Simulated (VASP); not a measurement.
# SrCd (Pm-3m) in VASP: a series of runs

SrCd is run at these levels: PBEsol; tasks: single point.

All numbers are computed with VASP 6.6.1; they aren't measurements. Logs are shortened: lines on timing, memory, paths and dates and some standing lists are left out, and cuts for length are marked.

## Step 1: The cell of the first run

It takes space group Pm-3m (No. 221, cubic). Conventional cell: a = 3.706 Å, b = 3.706 Å, c = 3.706 Å, α = 90.00°, β = 90.00°, γ = 90.00°. Sr (site symmetry m-3m) has 8 Cd at 3.21 Å and 6 Sr at 3.71 Å within 4.2 Å. Within 4.2 Å of Cd (site symmetry m-3m) lie 8 Sr at 3.21 Å and 6 Cd at 3.71 Å.

## Step 2: Single point, PBEsol

The input, INCAR:

```
ALGO = Normal
EDIFF = 1E-6
ENCUT = 520
GGA = PS
ISIF = 2
ISMEAR = -1
LASPH = True
LCHARG = False
LREAL = False
LWAVE = False
NBANDS = 18
NELM = 100
PREC = Accurate
SIGMA = 0.02
```

The input, KPOINTS:

```
Automatic mesh
0
Gamma
  6 6 6
  0.5 0.5 0.5
```

The input, POSCAR:

```
SrCd
1.0
    3.7056858840      0.0000000000      0.0000000000
    0.0000000000      3.7056858840      0.0000000000
    0.0000000000      0.0000000000      3.7056858840
Sr Cd
1 1
Direct
    0.5000000000      0.5000000000      0.5000000000
    0.0000000000      0.0000000000      0.0000000000
```

Potentials or basis: VASP PAW PBE potentials, release 64 (Sr_sv, Cd).

Command:

```console
$ cat potpaw_PBE.64/Sr_sv/POTCAR potpaw_PBE.64/Cd/POTCAR > POTCAR
$ mpirun -np 1 vasp_std > vasp.out
```

OUTCAR:

```text
EDIFF = 1E-6
   ENCUT = 520
   GGA = PS
   ISIF = 2
   ISMEAR = -1
   LASPH = True
   LREAL = False
   NELM = 100
   PREC = Accurate

 ion  position               nearest neighbor table
   1  0.500  0.500  0.500-   2 3.21   2 3.21   2 3.21   2 3.21   2 3.21   2 3.21   2 3.21   2 3.21

   2  0.000  0.000  0.000-   1 3.21   1 3.21   1 3.21   1 3.21   1 3.21   1 3.21   1 3.21   1 3.21

  LATTYP: Found a simple cubic cell.
 ALAT       =     3.7056858840

  Lattice vectors:

 A1 = (   3.7056858840,   0.0000000000,   0.0000000000)
 A2 = (   0.0000000000,   3.7056858840,   0.0000000000)
 A3 = (   0.0000000000,   0.0000000000,   3.7056858840)

Analysis of symmetry for initial positions (statically):
=====================================================================
 Subroutine PRICEL returns:
 Original cell was already a primitive cell.

 Routine SETGRP: Setting up the symmetry group for a
 simple cubic supercell.

 Subroutine GETGRP returns: Found 48 space group operations
 (whereof 48 operations were pure point group operations)
 out of a pool of 48 trial point group operations.

The static configuration has the point symmetry O_h .

Analysis of symmetry for dynamics (positions and initial velocities):
=====================================================================
 Subroutine PRICEL returns:
 Original cell was already a primitive cell.

 Routine SETGRP: Setting up the symmetry group for a
 simple cubic supercell.

 Subroutine GETGRP returns: Found 48 space group operations
 (whereof 48 operations were pure point group operations)
 out of a pool of 48 trial point group operations.

The dynamic configuration has the point symmetry O_h .

 Subroutine INISYM returns: Found 48 space group operations
 (whereof 48 operations are pure point group operations),
 and found     1 'primitive' translations

----------------------------------------------------------------------------------------

                                     Primitive cell

  volume of cell :      50.8869

  direct lattice vectors                    reciprocal lattice vectors
     3.705685884  0.000000000  0.000000000     0.269855576  0.000000000  0.000000000
     0.000000000  3.705685884  0.000000000     0.000000000  0.269855576  0.000000000
     0.000000000  0.000000000  3.705685884     0.000000000  0.000000000  0.269855576

  length of vectors
     3.705685884  3.705685884  3.705685884     0.269855576  0.269855576  0.269855576

  position of ions in fractional coordinates (direct lattice)
     0.500000000  0.500000000  0.500000000
     0.000000000  0.000000000  0.000000000

  ion indices of the primitive-cell ions
   primitive index   ion index
                 1           1
                 2           2

----------------------------------------------------------------------------------------

 KPOINTS: Automatic mesh

Automatic generation of k-mesh.
 Grid dimensions read from file:
 generate k-points for:    6    6    6

 Generating k-lattice:

  Cartesian coordinates                     Fractional coordinates (reciprocal lattice)
     0.044975929  0.000000000  0.000000000     0.166666667  0.000000000  0.000000000
     0.000000000  0.044975929  0.000000000     0.000000000  0.166666667  0.000000000
     0.000000000  0.000000000  0.044975929     0.000000000  0.000000000  0.166666667

  Length of vectors
     0.044975929  0.044975929  0.044975929

  Shift w.r.t. Gamma in fractional coordinates (k-lattice)
     0.500000000  0.500000000  0.500000000

 Subroutine IBZKPT returns following result:
 ===========================================

 Found     10 irreducible k-points:

 Following reciprocal coordinates:
            Coordinates               Weight
  0.083333  0.083333  0.083333      8.000000
  0.250000  0.083333  0.083333     24.000000
  0.416667  0.083333  0.083333     24.000000
  0.250000  0.250000  0.083333     24.000000
  0.416667  0.250000  0.083333     48.000000
  0.416667  0.416667  0.083333     24.000000
  0.250000  0.250000  0.250000      8.000000
  0.416667  0.250000  0.250000     24.000000
  0.416667  0.416667  0.250000     24.000000
  0.416667  0.416667  0.416667      8.000000
   k-points           NKPTS =     10   k-points in BZ     NKDIM =     10   number of bands    NBANDS=     18
   number of dos      NEDOS =    301   number of ions     NIONS =      2
   total plane-waves  NPLWV =  21952
   dimension x,y,z NGX =    28 NGY =   28 NGZ =   28
   dimension x,y,z NGXF=    56 NGYF=   56 NGZF=   56
   ions per type =               1   1
   NGX,Y,Z   is equivalent  to a cutoff of  12.56, 12.56, 12.56 a.u.
   NGXF,Y,Z  is equivalent  to a cutoff of  25.12, 25.12, 25.12 a.u.
 SYSTEM =  unknown system
   PREC   = accura    normal or accurate (medium, high low for compatibility)
   ISTART =      0    job   : 0-new  1-cont  2-samecut
   ICHARG =      2    charge: 1-file 2-atom 10-const
   ISPIN  =      1    spin polarized calculation?
   LNONCOLLINEAR =      F non collinear calculations
   LSORBIT =      F    spin-orbit coupling
   LASPH  =      T    aspherical Exc in radial PAW
   ENCUT  =  520.0 eV  38.22 Ry    6.18 a.u.   6.89  6.89  6.89*2*pi/ulx,y,z
   NELM   =    100;   NELMIN=  2; NELMDL= -5     # of ELM steps
   EDIFF  = 0.1E-05   stopping-criterion for ELM
   LREAL  =      F    real-space projection
   EDIFFG = 0.1E-04   stopping-criterion for IOM
   NSW    =      0    number of steps for IOM
   IBRION =     -1    ionic relax: 0-MD 1-quasi-New 2-CG
   NFREE  =      0    steps in history (QN), initial steepest desc. (CG)
   ISIF   =      2    stress and relaxation
   ISYM   =      2    0-nonsym 1-usesym 2-fastsym
   POTIM  = 0.5000    time-step for ionic-motion
   TEBEG  =    0.0;   TEEND  =   0.0 temperature during run
   PSTRESS=    0.0 pullay stress
   NELECT =      22.0000    total number of electrons
   NUPDOWN=      -1.0000    fix difference up-down
   EMIN   =  10.00;   EMAX   =-10.00  energy-range for DOS
   EFERMI =   0.00;   METHOD = LEGACY
   ISMEAR =    -1;   SIGMA  =   0.02  broadening in eV -4-tet -1-fermi 0-gaus
   EFERMI_NEDOS =   21; number of points for ismear=-14 and -15
   IALGO  =     38    algorithm
   IMIX   =      4    mixing-type and parameters
     AMIX     =   0.40;   BMIX     =  1.00
     AMIX_MAG =   1.60;   BMIX_MAG =  1.00
  volume/ion in A,a.u.               =      25.44       171.70
  Fermi-wavevector in a.u.,A,eV,Ry     =   1.237885  2.339264 20.849028  1.532360
  Thomas-Fermi vector in A             =   2.372434
   LORBIT       =      0    0 simple, 1 ext, 2 COOP (PROOUT), +10 PAW based schemes
   GGA     = PS    functional components
   LHFCALC =     F    Hartree Fock is set to
   AEXX    =    0.0000 exact exchange contribution
   IVDW    =     0    specifies the selected vdW correction
   LEPSILON=     F    determine dielectric tensor
   LRPA    =     F    only Hartree local field effects (RPA)
 non-spin polarized calculation
  energy-cutoff  :      520.00
  volume of cell :       50.89
 maximum number of plane-waves:      1382
 NGX is ok and might be reduce to    28
   NGX = 13   NGY = 13   NGZ = 13

 number of electron      22.0000009 magnetization

 Free energy of the ion-electron system (eV)
  ---------------------------------------------------
  ext. energy  EPLUGINS =         0.00000000
  ---------------------------------------------------
  free energy    TOTEN  =        -3.32513218 eV

  energy without entropy =       -3.31836173  energy(sigma->0) =       -3.32174696

 E-fermi :   3.5025     XC(G=0): -10.3162

 val. band max:        3.4633257492   @ k =   0.2500   0.0833   0.0833
 cond. band min:       3.5243750550   @ k =   0.4167   0.4167   0.0833
 fundamental gap:      0.0610493059
 Fermi energy:         3.5025269252

 k-point     1 :       0.0833    0.0833    0.0833
  band No.  band energies     occupation
      1     -31.8719      2.00000
      2     -13.8629      2.00000
      3     -13.8471      2.00000
      4     -13.8471      2.00000
      5      -5.6570      2.00000
      6      -5.6570      2.00000
[... 10 lines left out ...]
     17       9.9091      0.00000
     18      10.4510      0.00000

 k-point     2 :       0.2500    0.0833    0.0833
  band No.  band energies     occupation
      1     -31.8570      2.00000
      2     -14.0835      2.00000
      3     -13.8366      2.00000
      4     -13.8322      2.00000
      5      -5.6344      2.00000
      6      -5.5158      2.00000
[... 10 lines left out ...]
     17      11.3965      0.00000
     18      11.7477      0.00000

 k-point     3 :       0.4167    0.0833    0.0833
  band No.  band energies     occupation
      1     -31.8419      2.00000
      2     -14.2997      2.00000
      3     -13.8172      2.00000
      4     -13.8171      2.00000
      5      -5.6118      2.00000
      6      -5.4579      2.00000
[... 10 lines left out ...]
     17      11.9351      0.00000
     18      12.4163      0.00000

 k-point     4 :       0.2500    0.2500    0.0833
  band No.  band energies     occupation
      1     -31.8425      2.00000
      2     -14.0703      2.00000
      3     -14.0310      2.00000
      4     -13.8133      2.00000
      5      -5.5715      2.00000
      6      -5.4863      2.00000
[... 10 lines left out ...]
     17      10.5682      0.00000
     18      12.6560      0.00000

 k-point     5 :       0.4167    0.2500    0.0833
  band No.  band energies     occupation
      1     -31.8280      2.00000
      2     -14.2554      2.00000
      3     -14.0178      2.00000
      4     -13.7920      2.00000
      5      -5.5522      2.00000
      6      -5.5465      2.00000
[... 10 lines left out ...]
     17      11.0620      0.00000
     18      12.0934      0.00000

 k-point     6 :       0.4167    0.4167    0.0833
  band No.  band energies     occupation
      1     -31.8139      2.00000
      2     -14.2144      2.00000
      3     -14.2052      2.00000
      4     -13.7666      2.00000
      5      -5.6265      2.00000
      6      -5.5299      2.00000
[... 10 lines left out ...]
     17      10.6719      0.00000
     18      11.6172      0.00000

 k-point     7 :       0.2500    0.2500    0.2500
  band No.  band energies     occupation
      1     -31.8283      2.00000
      2     -14.0427      2.00000
      3     -14.0129      2.00000
      4     -14.0129      2.00000
      5      -5.5085      2.00000
      6      -5.4613      2.00000
[... 10 lines left out ...]
     17      11.8634      0.00000
     18      11.8634      0.00000

 k-point     8 :       0.4167    0.2500    0.2500
  band No.  band energies     occupation
      1     -31.8140      2.00000
      2     -14.2219      2.00000
      3     -13.9948      2.00000
      4     -13.9948      2.00000
      5      -5.5685      2.00000
      6      -5.4726      2.00000
[... 10 lines left out ...]
     17      11.1911      0.00000
     18      13.0419      0.00000

 k-point     9 :       0.4167    0.4167    0.2500
  band No.  band energies     occupation
      1     -31.8000      2.00000
      2     -14.1904      2.00000
      3     -14.1857      2.00000
      4     -13.9714      2.00000
      5      -5.5713      2.00000
      6      -5.4927      2.00000
[... 10 lines left out ...]
     17      11.3261      0.00000
     18      12.3697      0.00000

 k-point    10 :       0.4167    0.4167    0.4167
  band No.  band energies     occupation
      1     -31.7860      2.00000
      2     -14.1662      2.00000
      3     -14.1661      2.00000
      4     -14.1661      2.00000
      5      -5.5163      2.00000
      6      -5.4767      2.00000
[... 10 lines left out ...]
     17      11.9522      0.00000
     18      11.9522      0.00000

------------------------ aborting loop because EDIFF is reached ----------------------------------------

  FORCE on cell =-STRESS in cart. coord.  units (eV):
  Direction    XX          YY          ZZ          XY          YZ          ZX
  --------------------------------------------------------------------------------------
  -------------------------------------------------------------------------------------
  Total        3.2342213      3.2342213      3.2342213      0.0000000      0.0000000      0.0000000
  in kB      101.8297108    101.8297108    101.8297108      0.0000000      0.0000000      0.0000000
  external PRESSURE =     101.8297108 kB  Pullay stress =       0.0000000 kB

 VOLUME and BASIS-vectors are now :
 -----------------------------------------------------------------------------
  energy-cutoff  :      520.00
  volume of cell :       50.89
      direct lattice vectors                 reciprocal lattice vectors
     3.705685884  0.000000000  0.000000000     0.269855576  0.000000000  0.000000000
     0.000000000  3.705685884  0.000000000     0.000000000  0.269855576  0.000000000
     0.000000000  0.000000000  3.705685884     0.000000000  0.000000000  0.269855576

 POSITION                                       TOTAL-FORCE (eV/Angst)
 -----------------------------------------------------------------------------------
      1.85284      1.85284      1.85284         0.000000      0.000000      0.000000
      0.00000      0.00000      0.00000         0.000000      0.000000      0.000000
 -----------------------------------------------------------------------------------
    total drift:                               -0.000000      0.000000      0.000000

  FREE ENERGIE OF THE ION-ELECTRON SYSTEM (eV)
  ---------------------------------------------------
  free  energy   TOTEN  =        -3.3251321837 eV

  energy  without entropy=       -3.3183617273  energy(sigma->0) =       -3.32174696
```

Wall time 7.1 s (1 thread of Intel Xeon Platinum 8488C (Sapphire Rapids), shared host); peak memory 0.15 GiB.

Results:

```yaml
Free_energy: -3.3251 eV
Pressure: 10.2 GPa
Band_gap_on_the_k_mesh: zero (band 11 reaches 4.55 eV, above the bottom of band 12 at 2.29 eV)
```

Levels at points of the mesh, in eV from the Fermi level:
```tsv
k point	band 9	band 10	band 11	band 12	band 13	band 14
(0.08, 0.08, 0.08)	-8.89	-6.42	1.05	1.05	3.26	4.37
```

Caveat: the PAW data sets were made with another functional, which shifts forces and pressure a little.

## Step 3: Single point, PBEsol

This run uses another cell than the first one, of 27.75 Å³/atom, 1.091 times its volume.

The input, INCAR:

```
SYSTEM = SrCd
ALGO = Normal
EDIFF = 1E-7
ENCUT = 520
GGA = PS
ISIF = 2
ISMEAR = -1
LASPH = .True.
LCHARG = .False.
LREAL = .False.
LWAVE = .False.
NBANDS = 18
NELM = 60
PREC = Accurate
SIGMA = 0.02
```

KPOINTS is that of step 2.

The input, POSCAR:

```
SrCd
1.0
    3.8146612049      0.0000000000      0.0000000000
    0.0000000000      3.8146612049      0.0000000000
    0.0000000000      0.0000000000      3.8146612049
Sr Cd
1 1
Direct
    0.5000000000      0.5000000000      0.5000000000
    0.0000000000      0.0000000000      0.0000000000
```

Potentials or basis: VASP PAW PBE potentials, release 64 (Sr_sv, Cd).

Command:

```console
$ cat potpaw_PBE.64/Sr_sv/POTCAR potpaw_PBE.64/Cd/POTCAR > POTCAR
$ mpirun -np 1 vasp_std > vasp.out
```

It took 10 s on 1 thread of Intel Xeon Platinum 8488C (Sapphire Rapids), shared host; peak memory 0.16 GiB.

The run converged. Its results:

```yaml
Free_energy: -3.5419 eV
Pressure: 5.1 GPa
Band_gap_on_the_k_mesh: zero (band 11 reaches 4.08 eV, above the bottom of band 12 at 1.99 eV)
```

Levels at points of the mesh, in eV from the Fermi level:
```tsv
k point	band 9	band 10	band 11	band 12	band 13	band 14
(0.08, 0.08, 0.08)	-8.71	-6.10	1.12	1.12	3.08	4.16
```

Caveat: the PAW data sets were made with another functional, which shifts forces and pressure a little.
